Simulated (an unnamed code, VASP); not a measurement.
# Ga2S3: VASP beside the unnamed code, part 2 of 2

One calculation is typed for both programs; each brings its own data sets. How far apart do they land? The cell is taken from a series of runs on this material, whose earlier steps may have relaxed, scaled, displaced or heated it; both programs get it as it stands.

VASP 6.6.1 and the unnamed code.

So far: The structure; the unnamed code: single point, HSE06.

## 3. VASP: single point, HSE06

Level of this step: HSE06; plane waves and PAW (Ga_d, S) (VASP).

The same cell, functional and mesh now go to VASP, with its own data sets.

Lines of VASP's logs that name or quote its potential files are left out.

The run reads the wave functions of an earlier VASP run, which isn't shown here.

Input file INCAR:

```
SYSTEM = Ga2S3
PREC = Accurate
ENCUT = 400
EDIFF = 1E-06
NELM = 100
ISMEAR = 0
SIGMA = 0.01
LREAL = .FALSE.
ALGO = Normal
LHFCALC = .TRUE.
AEXX = 0.25
GGA = PE
HFSCREEN = 0.208
LASPH = .TRUE.
NBANDS = 54
PRECFOCK = Fast
LORBIT = 11
LWAVE = .FALSE.
LCHARG = .FALSE.
KPAR = 4
NCORE = 4
ISIF = 2
```

Input file POSCAR:

```
Ga2S3
1.0
    5.6090350000     -3.2294750000      0.0000000000
    5.6090350000      3.2294750000      0.0000000000
   -3.6702618820      0.0000000000      6.0674901715
Ga S
4 6
Direct
    0.6380970711      0.4458010409      0.1276265790
    0.4458010409      0.6380970711      0.6276265790
    0.2657022248      0.1362561714      0.1164285488
    0.1362561714      0.2657022248      0.6164285488
    0.9060459300      0.0914295201      0.9803630471
    0.0914295201      0.9060459300      0.4803630471
    0.4253662859      0.2493562714      0.4986163641
    0.2493562714      0.4253662859      0.9986163641
    0.5812587516      0.7592667328      0.0097754608
    0.7592667328      0.5812587516      0.5097754608
```

Input file KPOINTS:

```
Automatic mesh
0
Gamma
4 4 2
0 0 0
```

The projector-augmented-wave data sets are Ga_d and S (PBE family, release 64).

Started as:

```console
mpirun -np 16 vasp_std
```

Numbers of over 12 decimals in the logs are rounded to 6 here.

What it wrote:

```text
[banner, memory and clock lines left out]
running   16 mpi-ranks, on    1 nodes
 distrk:  each k-point on    4 cores,    4 groups
 distr:  one band on    4 cores,    1 groups

 POSCAR found type information on POSCAR GaS
 POSCAR found :  2 types and      10 ions
 LDA part: xc-table for (Slater+PW92), standard interpolation
 found WAVECAR, reading the header
 POSCAR, INCAR and KPOINTS ok, starting setup
 FFT: planning ... GRIDC
 FFT: planning ... GRID_SOFT
 FFT: planning ... GRID
 reading WAVECAR
 the WAVECAR file was read successfully
 initial charge from wavefunction
 entering main loop
       N       E                     dE             d eps       ncg     rms          rms(c)
DAV:   1    -0.523561895686E+02   -0.52356E+02   -0.25486E+00  2272   0.263E+01    0.199E+00
DAV:   2    -0.523742527150E+02   -0.18063E-01   -0.44360E-01  2040   0.524E+00    0.202E+00
DAV:   3    -0.523682236815E+02    0.60290E-02   -0.56660E-02  2224   0.175E+00    0.182E+00
DAV:   4    -0.523663932480E+02    0.18304E-02   -0.98035E-03  2052   0.631E-01    0.104E+00
DAV:   5    -0.523657917907E+02    0.60146E-03   -0.98442E-04  2072   0.193E-01    0.608E-01
DAV:   6    -0.523655760462E+02    0.21574E-03   -0.17874E-04  1802   0.975E-02    0.335E-01
DAV:   7    -0.523655015508E+02    0.74495E-04   -0.68587E-05  1856   0.697E-02    0.182E-01
DAV:   8    -0.523654760042E+02    0.25547E-04   -0.22808E-05  1826   0.590E-02    0.987E-02
DAV:   9    -0.523654673531E+02    0.86510E-05   -0.10607E-05  1968   0.285E-02    0.507E-02
DAV:  10    -0.523654643385E+02    0.30146E-05   -0.30946E-06  1434   0.217E-02    0.283E-02
DAV:  11    -0.523654631747E+02    0.11639E-05   -0.11867E-06   990   0.140E-02    0.153E-02
DAV:  12    -0.523654627174E+02    0.45731E-06   -0.75573E-07   990   0.973E-03
   1 F= -.52365463E+02 E0= -.52365463E+02  d E =-.361673E-19
```

From OUTCAR (step 3):

```text
ion  position               nearest neighbor table
   1  0.638  0.446  0.128-   5 2.20   8 2.31  10 2.32   9 2.33
   2  0.446  0.638  0.628-   6 2.20   7 2.31   9 2.32  10 2.33
   3  0.266  0.136  0.116-   5 2.20   8 2.31   7 2.33   9 2.33
   4  0.136  0.266  0.616-   6 2.20   7 2.31   8 2.33  10 2.33
   5  0.906  0.091  0.980-   1 2.20   3 2.20
   6  0.091  0.906  0.480-   2 2.20   4 2.20
   7  0.425  0.249  0.499-   4 2.31   2 2.31   3 2.33
   8  0.249  0.425  0.999-   3 2.31   1 2.31   4 2.33
   9  0.581  0.759  0.010-   2 2.32   3 2.33   1 2.33
  10  0.759  0.581  0.510-   1 2.32   4 2.33   2 2.33

  LATTYP: Found a base centered monoclinic cell.
 ALAT       =    11.2180700000
 B/A-ratio  =     0.5757630323
 C/A-ratio  =     0.6321238858
 COS(beta)  =    -0.5175790707

 Subroutine GETGRP returns: Found  2 space group operations
 (whereof  1 operations were pure point group operations)

The static configuration has the point symmetry C_1 .
 The point group associated with its full space group is C_1h.

 Found     14 irreducible k-points:

   k-points           NKPTS =     14   k-points in BZ     NKDIM =     32   number of bands    NBANDS=     54

   dimension x,y,z NGX =    42 NGY =   42 NGZ =   48
   dimension x,y,z NGXF=    84 NGYF=   84 NGZF=   96

   ENCUT  =  400.0 eV  29.40 Ry    5.42 a.u.  10.55 10.55 11.56*2*pi/ulx,y,z

   NELECT =      88.0000    total number of electrons

 k-points in reciprocal lattice and weights: Automatic mesh
   0.00000000  0.00000000  0.00000000       0.031
   0.25000000  0.00000000  0.00000000       0.125
   0.50000000  0.00000000  0.00000000       0.062
   0.25000000  0.25000000  0.00000000       0.062
   0.50000000  0.25000000 -0.00000000       0.125
  -0.25000000  0.25000000  0.00000000       0.062
   0.50000000  0.50000000  0.00000000       0.031
   0.00000000  0.00000000  0.50000000       0.031
   0.25000000  0.00000000  0.50000000       0.125
[...]
-0.25000000  0.25000000  0.50000000       0.062
   0.50000000  0.50000000  0.50000000       0.031

  exchange ACFDT corr.  =         0.00000000  see jH, gK, PRB 81, 115126

 average (electrostatic) potential at core
       1 -60.0271       2 -60.0270       3 -60.0209       4 -60.0209       5 -83.5294
       6 -83.5294       7 -84.5503       8 -84.5503       9 -84.4946      10 -84.4946

 E-fermi :   2.6101

 k-point     1 :       0.0000    0.0000    0.0000
  band No.  band energies     occupation
    ...
     40       1.2028      2.00000
     41       1.5094      2.00000
     42       1.9212      2.00000
     43       2.0704      2.00000
     44       2.5500      2.00000
     45       5.5451      0.00000
     46       6.2018      0.00000
     47       6.7502      0.00000
     48       7.0550      0.00000
     49       8.0052      0.00000
    ...

 k-point     2 :       0.2500    0.0000    0.0000
  band No.  band energies     occupation
    ...
     40       0.8192      2.00000
     41       1.1071      2.00000
     42       1.4571      2.00000
     43       1.7929      2.00000
     44       2.4967      2.00000
     45       6.1794      0.00000
     46       6.4114      0.00000
     47       6.8019      0.00000
     48       7.1946      0.00000
     49       7.9899      0.00000
    ...

 k-point     3 :       0.5000    0.0000    0.0000
  band No.  band energies     occupation
    ...
     40       0.7592      2.00000
     41       1.1653      2.00000
     42       1.2096      2.00000
     43       1.3969      2.00000
     44       2.4143      2.00000
     45       6.1966      0.00000
     46       6.3379      0.00000
     47       6.9040      0.00000
     48       7.1731      0.00000
     49       7.6975      0.00000
    ...

  Total        0.6905478      0.4587398     -0.6138699      0.0000000      0.0000000      0.2263588
  in kB        5.0332112      3.3436271     -4.4743271      0.0000000      0.0000000      1.6498662
  external PRESSURE =       1.3008371 kB  Pullay stress =       0.0000000 kB

  energy-cutoff  :      400.00
  volume of cell :      219.82
      direct lattice vectors                 reciprocal lattice vectors
     5.609035000 -3.229475000  0.000000000     0.089141893 -0.154823926  0.053922476
     5.609035000  3.229475000  0.000000000     0.089141893  0.154823926  0.053922476
    -3.670261882  0.000000000  6.067490172     0.000000000  0.000000000  0.164812793

 POSITION                                       TOTAL-FORCE (eV/Angst)
 -----------------------------------------------------------------------------------
      5.61120     -0.62102      0.77437         0.025532     -0.022075      0.026885
      3.77607      0.62102      3.80812         0.025532      0.022075      0.026885
      1.82728     -0.41804      0.70643        -0.035320     -0.004475     -0.009864
     -0.00786      0.41804      3.74017        -0.035320      0.004475     -0.009864
      1.99669     -2.63078      5.94834        -0.004721     -0.019218      0.029265
      3.83182      2.63078      2.91460        -0.004721      0.019218      0.029265
      1.95449     -0.56842      3.02535        -0.001860     -0.018728     -0.004206
      0.11936      0.56842      6.05909        -0.001860      0.018728     -0.004206
      7.48318      0.57487      0.05931         0.016369      0.015879     -0.042080
      5.64804     -0.57487      3.09306         0.016369     -0.015879     -0.042080
 -----------------------------------------------------------------------------------
    total drift:                               -0.001731      0.000008     -0.000822

  FREE ENERGIE OF THE ION-ELECTRON SYSTEM (eV)
  ---------------------------------------------------
  free  energy   TOTEN  =       -52.3654627174 eV

  energy  without entropy=      -52.3654627174  energy(sigma->0) =      -52.36546272

 total charge
# of ion       s       p       d       tot
------------------------------------------
    1        0.784   0.777  10.081  11.643
    2        0.784   0.777  10.081  11.643
    3        0.785   0.775  10.081  11.641
    4        0.785   0.775  10.081  11.641
    5        1.339   2.414   0.000   3.753
    6        1.339   2.414   0.000   3.753
    7        1.331   2.424   0.000   3.754
    8        1.331   2.424   0.000   3.754
    9        1.329   2.419   0.000   3.748
   10        1.329   2.419   0.000   3.748
--------------------------------------------------
tot         11.137  17.619  40.324  69.080

[... 3 further parts left out ...]
```

The run ends at a pressure of 0.13 GPa, with forces up to 0.048 eV/Å.

## 4. Comparison

Known differences besides the potentials themselves: exact exchange at q = 0 is treated differently, which shows on coarse meshes; VASP keeps PBE cores, the unnamed code makes them for the functional; fixed occupations in the unnamed code, narrow Gaussian smearing in VASP; the cutoff is 420 eV in the unnamed code and 400 eV in VASP; VASP takes a coarser grid for exact exchange (PRECFOCK = Fast). Total energies have different zeros and are not compared.

The two programs side by side:

```
              quantity  unnamed  VASP  difference
gap on the k mesh (eV)   2.982  2.995      -0.014
```

A gap on the mesh is an upper bound, since the band edges may lie between its points.

## 5. What came out

```json
{
  "difference in gap on the k mesh (single point, HSE06)": "-0.014 eV"
}
```

In words: The difference in gap on the k mesh is -0.014 eV (single point, HSE06), within the 0.08 eV picked in this series as the mark of a large difference. How closely two codes agree says nothing of how well the functional describes the real material.

[Lines on the potential files, build, host, timing and source positions are cut from VASP's logs without a mark.]

[Logs are printed without paths, hosts, clocks, repeated set-up lines and the standing remarks that a program may print on its own settings, such as how far it seeks lower states.]

[Hosts, paths, dates, database ids (printed as entryN), source tags and the programs' standing remarks are cut or masked in the printed files.]

[VASP runs that did not converge can be left out without a line of their own.]
